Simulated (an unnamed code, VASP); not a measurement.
# Cross-check of Ge4P8O27 (V_O hop (2.5 A)) between VASP and the unnamed code, part 2 of 2

Aim: how closely do two programs agree when they are given the same cell, functional and k mesh? The cell is taken from a series of runs on this material, whose earlier steps may have relaxed, scaled, displaced or heated it; both programs get it as it stands.

VASP 6.6.1 and the unnamed code.

So far. Step 2 (VASP: single point, HSE06): The run ends at a pressure of -5.91 GPa, with forces up to 0.74 eV/Å.

## Step 3: unnamed code: single point, HSE06

Level of this step: the unnamed code beside VASP: Kohn-Sham DFT, plane waves, HSE06 (unnamed code).

The unnamed code runs on its default PAW (the set named soft_2) files.

The same cell, functional and mesh now go to the unnamed code.

Input file input.yaml:

```yaml
crystal:
  lattice:
    - [2.89999916, 6.53141013, -0.00181959]
    - [-6.46768047, 6.52599555, -0.00755786]
    - [-0.38725119, -0.32745987, 7.77378942]
  atoms:
    - { symbol: Ge, position: [-0.00368386, 0.5039605, 0.49825008] }
    - { symbol: Ge, position: [0.49657448, -0.00045589, 0.49913258] }
    - { symbol: Ge, position: [0.00565025, -0.0005476, 0.00144108] }
    - { symbol: Ge, position: [0.49992944, 0.49840079, -0.00189195] }
    - { symbol: P, position: [0.06731113, 0.18767114, 0.31299816] }
    - { symbol: P, position: [0.54378826, 0.68500105, 0.30537014] }
    - { symbol: P, position: [0.42971953, 0.31383471, 0.68946951] }
    - { symbol: P, position: [0.92859627, 0.81742583, 0.68613336] }
    - { symbol: P, position: [0.20349905, 0.6877485, 0.24583411] }
    - { symbol: P, position: [0.67364789, 0.18693177, 0.23771079] }
    - { symbol: P, position: [0.3273676, 0.80983751, 0.76063714] }
    - { symbol: P, position: [0.8273111, 0.3113232, 0.76167533] }
    - { symbol: O, position: [0.09860321, 0.8616876, 0.19520862] }
    - { symbol: O, position: [0.57959325, 0.3607169, 0.1914948] }
    - { symbol: O, position: [0.41712649, 0.63569091, 0.80512318] }
    - { symbol: O, position: [0.92598175, 0.13797185, 0.80890734] }
    - { symbol: O, position: [0.21937196, 0.08217657, 0.44846364] }
    - { symbol: O, position: [0.70779615, 0.57961293, 0.43511616] }
    - { symbol: O, position: [0.27489766, 0.42366281, 0.55940153] }
    - { symbol: O, position: [0.77417558, 0.92593472, 0.55342213] }
    - { symbol: O, position: [0.86485997, 0.16644174, 0.36654431] }
    - { symbol: O, position: [0.13472563, 0.8329629, 0.63098933] }
    - { symbol: O, position: [0.63385753, 0.332189, 0.63556007] }
    - { symbol: O, position: [0.45840055, 0.14147434, 0.67762001] }
    - { symbol: O, position: [0.9480739, 0.64627432, 0.67573956] }
    - { symbol: O, position: [0.03685183, 0.36138191, 0.32128451] }
    - { symbol: O, position: [0.51882339, 0.85769293, 0.32213803] }
    - { symbol: O, position: [0.47552599, 0.85353356, 0.66003649] }
    - { symbol: O, position: [0.96977742, 0.35949721, 0.65850167] }
    - { symbol: O, position: [0.05824737, 0.64626511, 0.35789264] }
    - { symbol: O, position: [0.52540514, 0.14056959, 0.33541735] }
    - { symbol: O, position: [0.40530198, 0.35829983, 0.87841216] }
    - { symbol: O, position: [0.90814034, 0.86190036, 0.8753703] }
    - { symbol: O, position: [0.09666994, 0.14104763, 0.12513438] }
    - { symbol: O, position: [0.59040874, 0.64091152, 0.1171838] }
    - { symbol: O, position: [0.26002407, 0.91368426, 0.91492561] }
    - { symbol: O, position: [0.75718066, 0.41319048, 0.91719486] }
    - { symbol: O, position: [0.24779991, 0.58314049, 0.0875039] }
    - { symbol: O, position: [0.74846663, 0.08292775, 0.08423698] }
basis:
  ecutwfc: 420
  xc_grid: 2
hamiltonian:
  xc: hse06
kpoints:
  mp_grid: { grid: [1, 1, 1] }
scf:
  occupations: { method: fixed }
  max_iter: 100
output:
  forces: true
  eigenvalues: true
checkpoint:
  write: "../q0.start.hse06.run"
  compress: false
  write_wavefunctions: false
  write_every: 100000
```

Command:

```console
$ dft run input.yaml --threads 4 --pin off --max-ram 7536MiB --backend cpu --events-out ev --progress --plain --runs-dir out
```

Numbers of over 12 decimals in the logs are rounded to 6 here.

The program printed:

```text
exact exchange: scf.exx.singularity resolves to wigner_seitz, which cuts the screened interaction at the faces of the exchange supercell's Wigner-Seitz cell, so that each pair interacts once, at the shortest of its separations (the periodic images that this leaves out come, for a point-like exchange hole, to about 0.070 eV on a filled level). The cut falls within the interaction's reach, and what an exchange supercel [...]
Engine: dft, aarch64-unknown-linux-gnu
Pseudopotentials: kind: paw
Pseudopotential: Ge, paw, valence charge 14, recommended cutoff 420 eV (normal), Ge.paw
Pseudopotential: P, paw, valence charge 5, recommended cutoff 420 eV (normal), P.paw
Pseudopotential: O, paw, valence charge 6, recommended cutoff 420 eV (normal), O.paw
Functional definition: HSE06
  parameter a = 0.25
  parameter omega = 0.11/bohr
  exchange = pbe_x - a*pbe_x_sr(omega) + a*exact_x_sr(omega)
  correlation = pbe_c
davidson cushion auto → on  (no smearing: the cushion is to keep the highest requested band from converging to the state above it; pin scf.eigensolver.cushion to override)
Crystal: 39 atoms, lattice volume = 475.514 Å³
Basis set: ecut = 420 eV, 9261 PW (Γ), exchange–correlation on 96×128×108 points (8 copies of the dense FFT grid, shifted against one another)
Bands: 168, of which v1, the nominal top of the filled ones, is band 129 counted from 1 (128 counted from 0)
Symmetry: 1 space group operations
Space group: P1 (ITA 1), of the structure as read, at distance tolerance 7.8e-5 Å
k-points: 1
Non-local potential: Ge, projectors of the file, l = 0: 2, l = 1: 2, l = 2: 3, l = 3: 1
Non-local potential: P, projectors of the file, l = 0: 2, l = 1: 2, l = 2: 2
Non-local potential: O, projectors of the file, l = 0: 2, l = 1: 2, l = 2: 1
PAW form: soft (Blöchl's): semilocal exchange-correlation on the pseudo side does not see the compensation charge
PAW frozen core: Ge, regenerated for the run's functional, and the local potential with it (the file was generated under x = pbe(κ = 0.804, μ = 0.219515), c = pbe(β = 0.066725))
PAW frozen core: P, regenerated for the run's functional, and the local potential with it (the file was generated under x = pbe(κ = 0.804, μ = 0.219515), c = pbe(β = 0.066725))
PAW frozen core: O, regenerated for the run's functional, and the local potential with it (the file was generated under x = pbe(κ = 0.804, μ = 0.219515), c = pbe(β = 0.066725))
PAW one-centre angular grid: Ge, 590 points (default); XC on 64 Gauss nodes
PAW one-centre angular grid: P, 110 points (default); XC on 64 Gauss nodes
PAW one-centre angular grid: O, 110 points (default); XC on 96 Gauss nodes
Initial density: superposition of atomic densities (neutral atoms: chi_scale 0, normalization atom), corrected by the library's trained network
Initial wavefunctions: pseudopotential atomic-orbital guess
Functional: x = pbe(κ = 0.804, μ = 0.219515), c = pbe(β = 0.066725), warm-up for x = pbe(κ = 0.804, μ = 0.219515) + 0.25 (exact − pbe) at short range (hse, ω = 0.207870 Å⁻¹), c = pbe(β = 0.066725); HSE06 as pw.x's `hse` composes it (authors' and Libxc's form: `xc: wpbeh`)
SCF iter   1: F=—  HF=-38553.904715 eV  |F-HF|=—  |Δ(HF+E_count)|=         —  Δρ=3.27e-3  dr2=5.37e-2  ethr=1.77e-3  ⟨swp⟩=9.0  Hψ=862  notcnv=0
preconditioner: auto → none  [insulator: Δε(μ)=4.211 eV  Ē_g=19.069 eV  n_scr=120 (ndim 8)  ℏωp=27.4 eV  f_vac=0.169]
SCF iter   2: F=—  HF=-38553.909779 eV  |F-HF|=—  |Δ(HF+E_count)|=   5.06e-3  Δρ=2.36e-3  dr2=2.16e-2  ethr=2.08e-5  ⟨swp⟩=5.0  Hψ=549  notcnv=0
iter 3 solved again at ethr=7.42e-7 eV; its pass at ethr=8.37e-6 eV (dr2=1.92e-3 eV) is discarded
SCF iter   3: F=—  HF=-38553.906491 eV  |F-HF|=—  |Δ(HF+E_count)|=   3.29e-3  Δρ=9.97e-4  dr2=1.92e-3  ethr=7.42e-7  ⟨swp⟩=3.0  Hψ=806  notcnv=0
SCF iter   4: F=-38553.907841 eV  HF=-38553.907993 eV  |F-HF|=1.52e-4  |Δ(HF+E_count)|=   1.50e-3  Δρ=4.20e-4  dr2=5.28e-4  ethr=7.42e-7  ⟨swp⟩=3.0  Hψ=430  notcnv=0
SCF 1 stopped early in 4 iterations: F = -38553.907841 eV  dr2 = 5.28e-4
  greatest PAW one-centre occupation: 0.999 electrons in one spin orbital (limit 2), on the Ge atom at site 3 (counted from 0), in its partial waves of l = 2
Initial density: handed on by an earlier stage of this run
Initial wavefunctions: those handed on with the density
Functional: x = pbe(κ = 0.804, μ = 0.219515) + 0.25 (exact − pbe) at short range (hse, ω = 0.207870 Å⁻¹), c = pbe(β = 0.066725); HSE06 as pw.x's `hse` composes it (authors' and Libxc's form: `xc: wpbeh`)
Exchange kernel: α = 0.2500, screened, ω = 0.2079 Å⁻¹, Wigner–Seitz truncation, v(0) = 761.8296 eV·Å³, q-mesh 1×1×1, nearest image of the exchange supercell L = 7.15 Å, pair-density grid 32×45×40, without the augmentation charges, whose exchange is taken in its separable form (sized by the pseudopotential files, 45×60×54 at the most)
Frozen-core exchange: fock
SCF iter   1: F=—  HF=-38558.163792 eV  |F-HF|=—  |Δ(HF+E_count)|=         —  Δρ=1.00e-2  dr2=3.35e-1  ethr=2.05e-6  ⟨swp⟩=9.0  Hψ=919  notcnv=0
preconditioner: auto → none  [insulator: Δε(μ)=5.984 eV  Ē_g=21.998 eV  n_scr=120 (ndim 8)  ℏωp=27.4 eV  f_vac=0.169]
SCF iter   2: F=—  HF=-38558.041944 eV  |F-HF|=—  |Δ(HF+E_count)|=   1.22e-1  Δρ=5.05e-3  dr2=5.45e-2  ethr=2.05e-6  ⟨swp⟩=5.0  Hψ=702  notcnv=0
SCF iter   3: F=—  HF=-38558.135794 eV  |F-HF|=—  |Δ(HF+E_count)|=   9.39e-2  Δρ=2.69e-3  dr2=2.04e-2  ethr=2.05e-6  ⟨swp⟩=5.0  Hψ=599  notcnv=0
SCF iter   4: F=—  HF=-38558.129171 eV  |F-HF|=—  |Δ(HF+E_count)|=   6.62e-3  Δρ=6.50e-4  dr2=1.20e-3  ethr=2.05e-6  ⟨swp⟩=3.0  Hψ=511  notcnv=0
SCF iter   5: F=—  HF=-38558.131146 eV  |F-HF|=—  |Δ(HF+E_count)|=   1.97e-3  Δρ=4.43e-4  dr2=8.96e-4  ethr=3.32e-7  ⟨swp⟩=5.0  Hψ=508  notcnv=0
SCF iter   6: F=—  HF=-38558.130939 eV  |F-HF|=—  |Δ(HF+E_count)|=   2.07e-4  Δρ=1.90e-4  dr2=2.15e-4  ethr=3.31e-7  ⟨swp⟩=4.0  Hψ=493  notcnv=0
SCF iter   7: F=-38558.130881 eV  HF=-38558.130887 eV  |F-HF|=5.23e-6  |Δ(HF+E_count)|=   5.22e-5  Δρ=4.06e-5  dr2=8.29e-6  ethr=6.74e-8  ⟨swp⟩=3.0  Hψ=417  notcnv=0
SCF 2 stopped early in 7 iterations: F = -38558.130881 eV  dr2 = 8.29e-6
  Residual-converged pass: ⟨swp⟩=4.0  Hψ=544  notcnv=0  max |occ|·‖R‖ = 5.6e-6 eV (tolerance 6.7e-6 eV)  dr2=7.95e-6  dr2_onsite=2.98e-7  max |Δocc| = 0.0e0
hybrid outer 1: dexx = +1.169e-1 eV, tail = 2.16e-4 eV
Exchange kernel: α = 0.2500, screened, ω = 0.2079 Å⁻¹, Wigner–Seitz truncation, v(0) = 761.8296 eV·Å³, q-mesh 1×1×1, nearest image of the exchange supercell L = 7.15 Å, pair-density grid 32×45×40, without the augmentation charges, whose exchange is taken in its separable form (sized by the pseudopotential files, 45×60×54 at the most)
Frozen-core exchange: fock
SCF iter   1: F=—  HF=-38558.130241 eV  |F-HF|=—  |Δ(HF+E_count)|=         —  Δρ=4.71e-5  dr2=6.27e-6  ethr=4.18e-7  ⟨swp⟩=5.0  Hψ=420  notcnv=0
preconditioner: auto → none  [insulator: Δε(μ)=6.034 eV  Ē_g=21.956 eV  n_scr=120 (ndim 8)  ℏωp=27.4 eV  f_vac=0.175]
SCF iter   2: F=—  HF=-38558.130241 eV  |F-HF|=—  |Δ(HF+E_count)|=   2.36e-7  Δρ=1.72e-5  dr2=7.84e-7  ethr=1.77e-9  ⟨swp⟩=4.0  Hψ=568  notcnv=0
SCF iter   3: F=—  HF=-38558.130244 eV  |F-HF|=—  |Δ(HF+E_count)|=   2.39e-6  Δρ=1.46e-5  dr2=4.50e-7  ethr=1.92e-10  ⟨swp⟩=7.0  Hψ=592  notcnv=0
SCF iter   4: F=-38558.130244 eV  HF=-38558.130244 eV  |F-HF|=5.28e-9  |Δ(HF+E_count)|=   8.91e-8  Δρ=4.96e-6  dr2=3.44e-8  ethr=1.68e-10  ⟨swp⟩=3.0  Hψ=428  notcnv=0
SCF 3 converged in 4 iterations: F = -38558.130244 eV  dr2 = 3.44e-8
  Residual-converged pass: ⟨swp⟩=3.0  Hψ=445  notcnv=0  max |occ|·‖R‖ = 1.6e-6 eV (tolerance 2.0e-6 eV)  dr2=3.40e-8  dr2_onsite=6.39e-9  max |Δocc| = 0.0e0
hybrid outer 2: dexx = +2.420e-6 eV, tail = 1.12e-7 eV, Δε = 4.35e-3 eV (about 1.23e-4 eV left of the loop's levels), ΔF = 6.15e-3 eV/Å (tail 5.04e-4)
hybrid SCF converged: 2 outer / 11 inner (+4 warm-up), last move |dexx| = 2.42e-6 eV, tail = 1.12e-7 eV
Stability not checked: this state was not tested for a lower state beside it, because the functional holds exact exchange (a hybrid, or Hartree-Fock), whose exchange loop this test does not read (fock_operator; see scf.lower_state_search)
Free energy (F): -38558.130244 eV
Frozen-core exchange: fock
Harris-Foulkes:  -38558.130243 eV  (|F-HF|=5.28e-9)
Internal energy: -38558.130244 eV  (E = F + TS)
E sigma→0 (E₀):  -38558.130244 eV
Fermi energy:    2.586378 eV
--- Per-component energies (eV) ---
  E_band       = -2155.580480
  E_kinetic    = 5884.240240
  E_local      = -26420.451121  (includes V_loc(G=0)·N_el)
  E_nonlocal   = 3217.988687
  E_hartree    = 10690.912351
  E_xc         = -2245.738127
  E_vxc        = -2630.921628  (∫ρ·V_xc dr)
  E_exx        = -822.623233  (= α·E_x^exact, valence–valence)
  E_paw        = -16686.762454  (= ΣΔE_a)
  E_vpaw       = -1943.084626  (= ΣTr[D̂ρ^β])
  E_aug_tail   = 0.068517  (compensation charges beyond the density's cutoff)
  E_ewald      = -12172.978565
  E_core_change = -2.786528  (= ΣΔE_core)
  E_smearing   = -0.000000  (= −TS)
  E_closure    = -0.000012  (closes the sum)
  Σ components = -38558.130244   (vs F -38558.130244, Δ=7.28e-12)
--- Forces (eV/Å), atoms counted from 1 ---
  atom   1  Ge     0.03493125     0.04166130     0.02444184
  atom   2  Ge     0.01039229    -0.00747003    -0.01666225
  atom   3  Ge     0.01943595     0.00105287     0.02120617
  atom   4  Ge    -0.03138927     0.00849477     0.04073899
  atom   5  P      0.00006239     0.06521767     0.00476934
  atom   6  P      0.04504482     0.41691933    -0.24037575
  atom   7  P      0.01671448    -0.07947730     0.01393592
  atom   8  P     -0.00633548    -0.09013385     0.00718586
  atom   9  P     -0.26436136    -0.31894920    -0.26360143
  atom  10  P     -0.12047258    -0.18642747     0.01826993
  atom  11  P      0.12485803     0.19667066    -0.01517960
  atom  12  P      0.12391955     0.18470835    -0.01238149
  atom  13  O      0.43052454    -0.15596722    -0.08756892
  atom  14  O      0.46452301    -0.14230266    -0.09055300
  atom  15  O     -0.44974897     0.16034192     0.09210794
  atom  16  O     -0.45320902     0.12516082     0.09597837
  atom  17  O     -0.29760537     0.09767168    -0.44529374
  atom  18  O     -0.37882924    -0.01469903    -0.39963095
  atom  19  O      0.34020838    -0.08028267     0.42297646
  atom  20  O      0.32204023    -0.11027668     0.42921566
  atom  21  O     -0.06560025     0.13161294    -0.51569273
  atom  22  O      0.06146151    -0.11986410     0.51665874
  atom  23  O      0.05456987    -0.11734318     0.49868349
  atom  24  O     -0.39380446     0.32173942    -0.19738844
[...]
atom  32  O      0.07419437     0.23590385    -0.51332730
  atom  33  O      0.06969942     0.22769731    -0.50885170
  atom  34  O     -0.08297786    -0.23991031     0.49521108
  atom  35  O     -0.05605324    -0.28778869     0.48248457
  atom  36  O      0.21948477    -0.30541101    -0.44234581
  atom  37  O      0.22212386    -0.28842849    -0.45660130
  atom  38  O     -0.19222312     0.34395208     0.43244144
  atom  39  O     -0.22242753     0.28422142     0.42957239
  max |Σ_I F_I| component: 1.87e-4 eV/Å
--- Band table (eV) ---
  k-point 0: bands = [... 125 lower, 2.0520, 2.1748, 2.3933, 2.5864, 8.6205, 9.1479, 9.3351, 10.2695, ... 35 higher]
```

Run time: 25 s. Hardware: 4 threads of Arm Neoverse V2, shared host.

## Step 4: Comparison

Known differences besides the potentials themselves: exact exchange at q = 0 is treated differently, which shows on coarse meshes; VASP keeps PBE cores, the unnamed code makes them for the functional; fixed occupations in the unnamed code, narrow Gaussian smearing in VASP; the cutoff is 420 eV in the unnamed code and 520 eV in VASP (PREC = Accurate, projectors in real space); VASP takes a coarser grid for exact exchange (PRECFOCK = Fast). Total energies have different zeros and are not compared.

The two programs side by side:

```csv
quantity,unnamed code,VASP,difference
gap on the k mesh (eV),6.034,6.087,-0.053
```

Forces on 10 of the 39 atoms, those with the largest forces and the largest differences (eV/Å; atoms numbered as in POSCAR):

```csv
atom,"unnamed code x, y, z","VASP x, y, z"
O17,"-0.298, 0.098, -0.445","-0.407, 0.088, -0.577"
O19,"0.340, -0.080, 0.423","0.465, -0.072, 0.551"
O28,"-0.214, -0.410, 0.133","-0.260, -0.572, 0.219"
O29,"-0.202, -0.381, 0.125","-0.249, -0.547, 0.216"
O31,"0.188, 0.405, -0.119","0.235, 0.573, -0.203"
O32,"0.074, 0.236, -0.513","0.111, 0.252, -0.661"
O36,"0.219, -0.305, -0.442","0.310, -0.352, -0.576"
O37,"0.222, -0.288, -0.457","0.307, -0.335, -0.585"
O38,"-0.192, 0.344, 0.432","-0.255, 0.399, 0.536"
O39,"-0.222, 0.284, 0.430","-0.310, 0.327, 0.554"
```

The forces differ by 82 meV/Å r.m.s., which is 23.9 % of the r.m.s. force of 0.344 eV/Å (both taken over all components). A gap on the mesh is an upper bound, since the band edges may lie between its points.

## Step 5: Outcome

```json
{
 "r.m.s. force difference (single point, HSE06)": "24 % of the r.m.s. force",
 "difference in gap on the k mesh (single point, HSE06)": "-0.053 eV"
}
```

**Reading.** The r.m.s. force difference is 24 % of the r.m.s. force (single point, HSE06), beyond the 3 % picked in this series as the mark of a large difference. What causes the difference of the single point, HSE06 pair stays open here. Such differences can come from data sets, numerical settings and the points named under the comparisons, not from the functional's error against experiment.

[Lines on the potential files, build, host, timing and source positions are cut from VASP's logs without a mark.]

[Logs are printed without paths, hosts, clocks, repeated set-up lines and the standing remarks that a program may print on its own settings, such as how far it seeks lower states.]

[Hosts, paths, dates, database ids (printed as entryN), source tags and the programs' standing remarks are cut or masked in the printed files.]

[VASP runs that did not converge can be left out without a line of their own.]
